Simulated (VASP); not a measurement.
PIr2, 3 atoms in the cell. Symmetry: Fm-3m, No. 225, cubic system. The conventional cell has a = 5.535 Å, b = 5.535 Å, c = 5.535 Å, α = 90.00°, β = 90.00°, γ = 90.00°. Around Ir (site symmetry -43m) lie 4 P at 2.40 Å. P (site symmetry m-3m) is surrounded by 8 Ir at 2.40 Å. 

| Quantity | Value |
| --- | --- |
| Program | VASP 6.6.1 |
| Task | single point |
| Functional | PBE |
| Potentials or basis | VASP PAW PBE potentials, release 64 (Ir, P) |
| Cutoff | 520 eV |
| k mesh | 8 × 8 × 8 |
| Occupations | fermi-dirac, width 0.05 eV |
| Spin | no spin polarisation |
| Further INCAR settings | ALGO = Normal; EDIFF = 1e-07; NBANDS = 18 |

Potentials or basis: VASP PAW PBE potentials, release 64 (Ir, P).

The run is started by

```bash
$ cat potpaw_PBE.64/Ir/POTCAR potpaw_PBE.64/P/POTCAR > POTCAR
$ mpirun -np 1 vasp_std > vasp.out
```

Hardware: 1 thread of Intel(R) Xeon(R) Platinum 8559C (Emerald Rapids) (shared host).

Question: Estimate the wall time of this run.

Answer: Run time: 18 s on 1 thread of Intel(R) Xeon(R) Platinum 8559C (Emerald Rapids), with other jobs on the host, peak memory 0.17 GiB. Counts: scf iterations 14, k points 29.
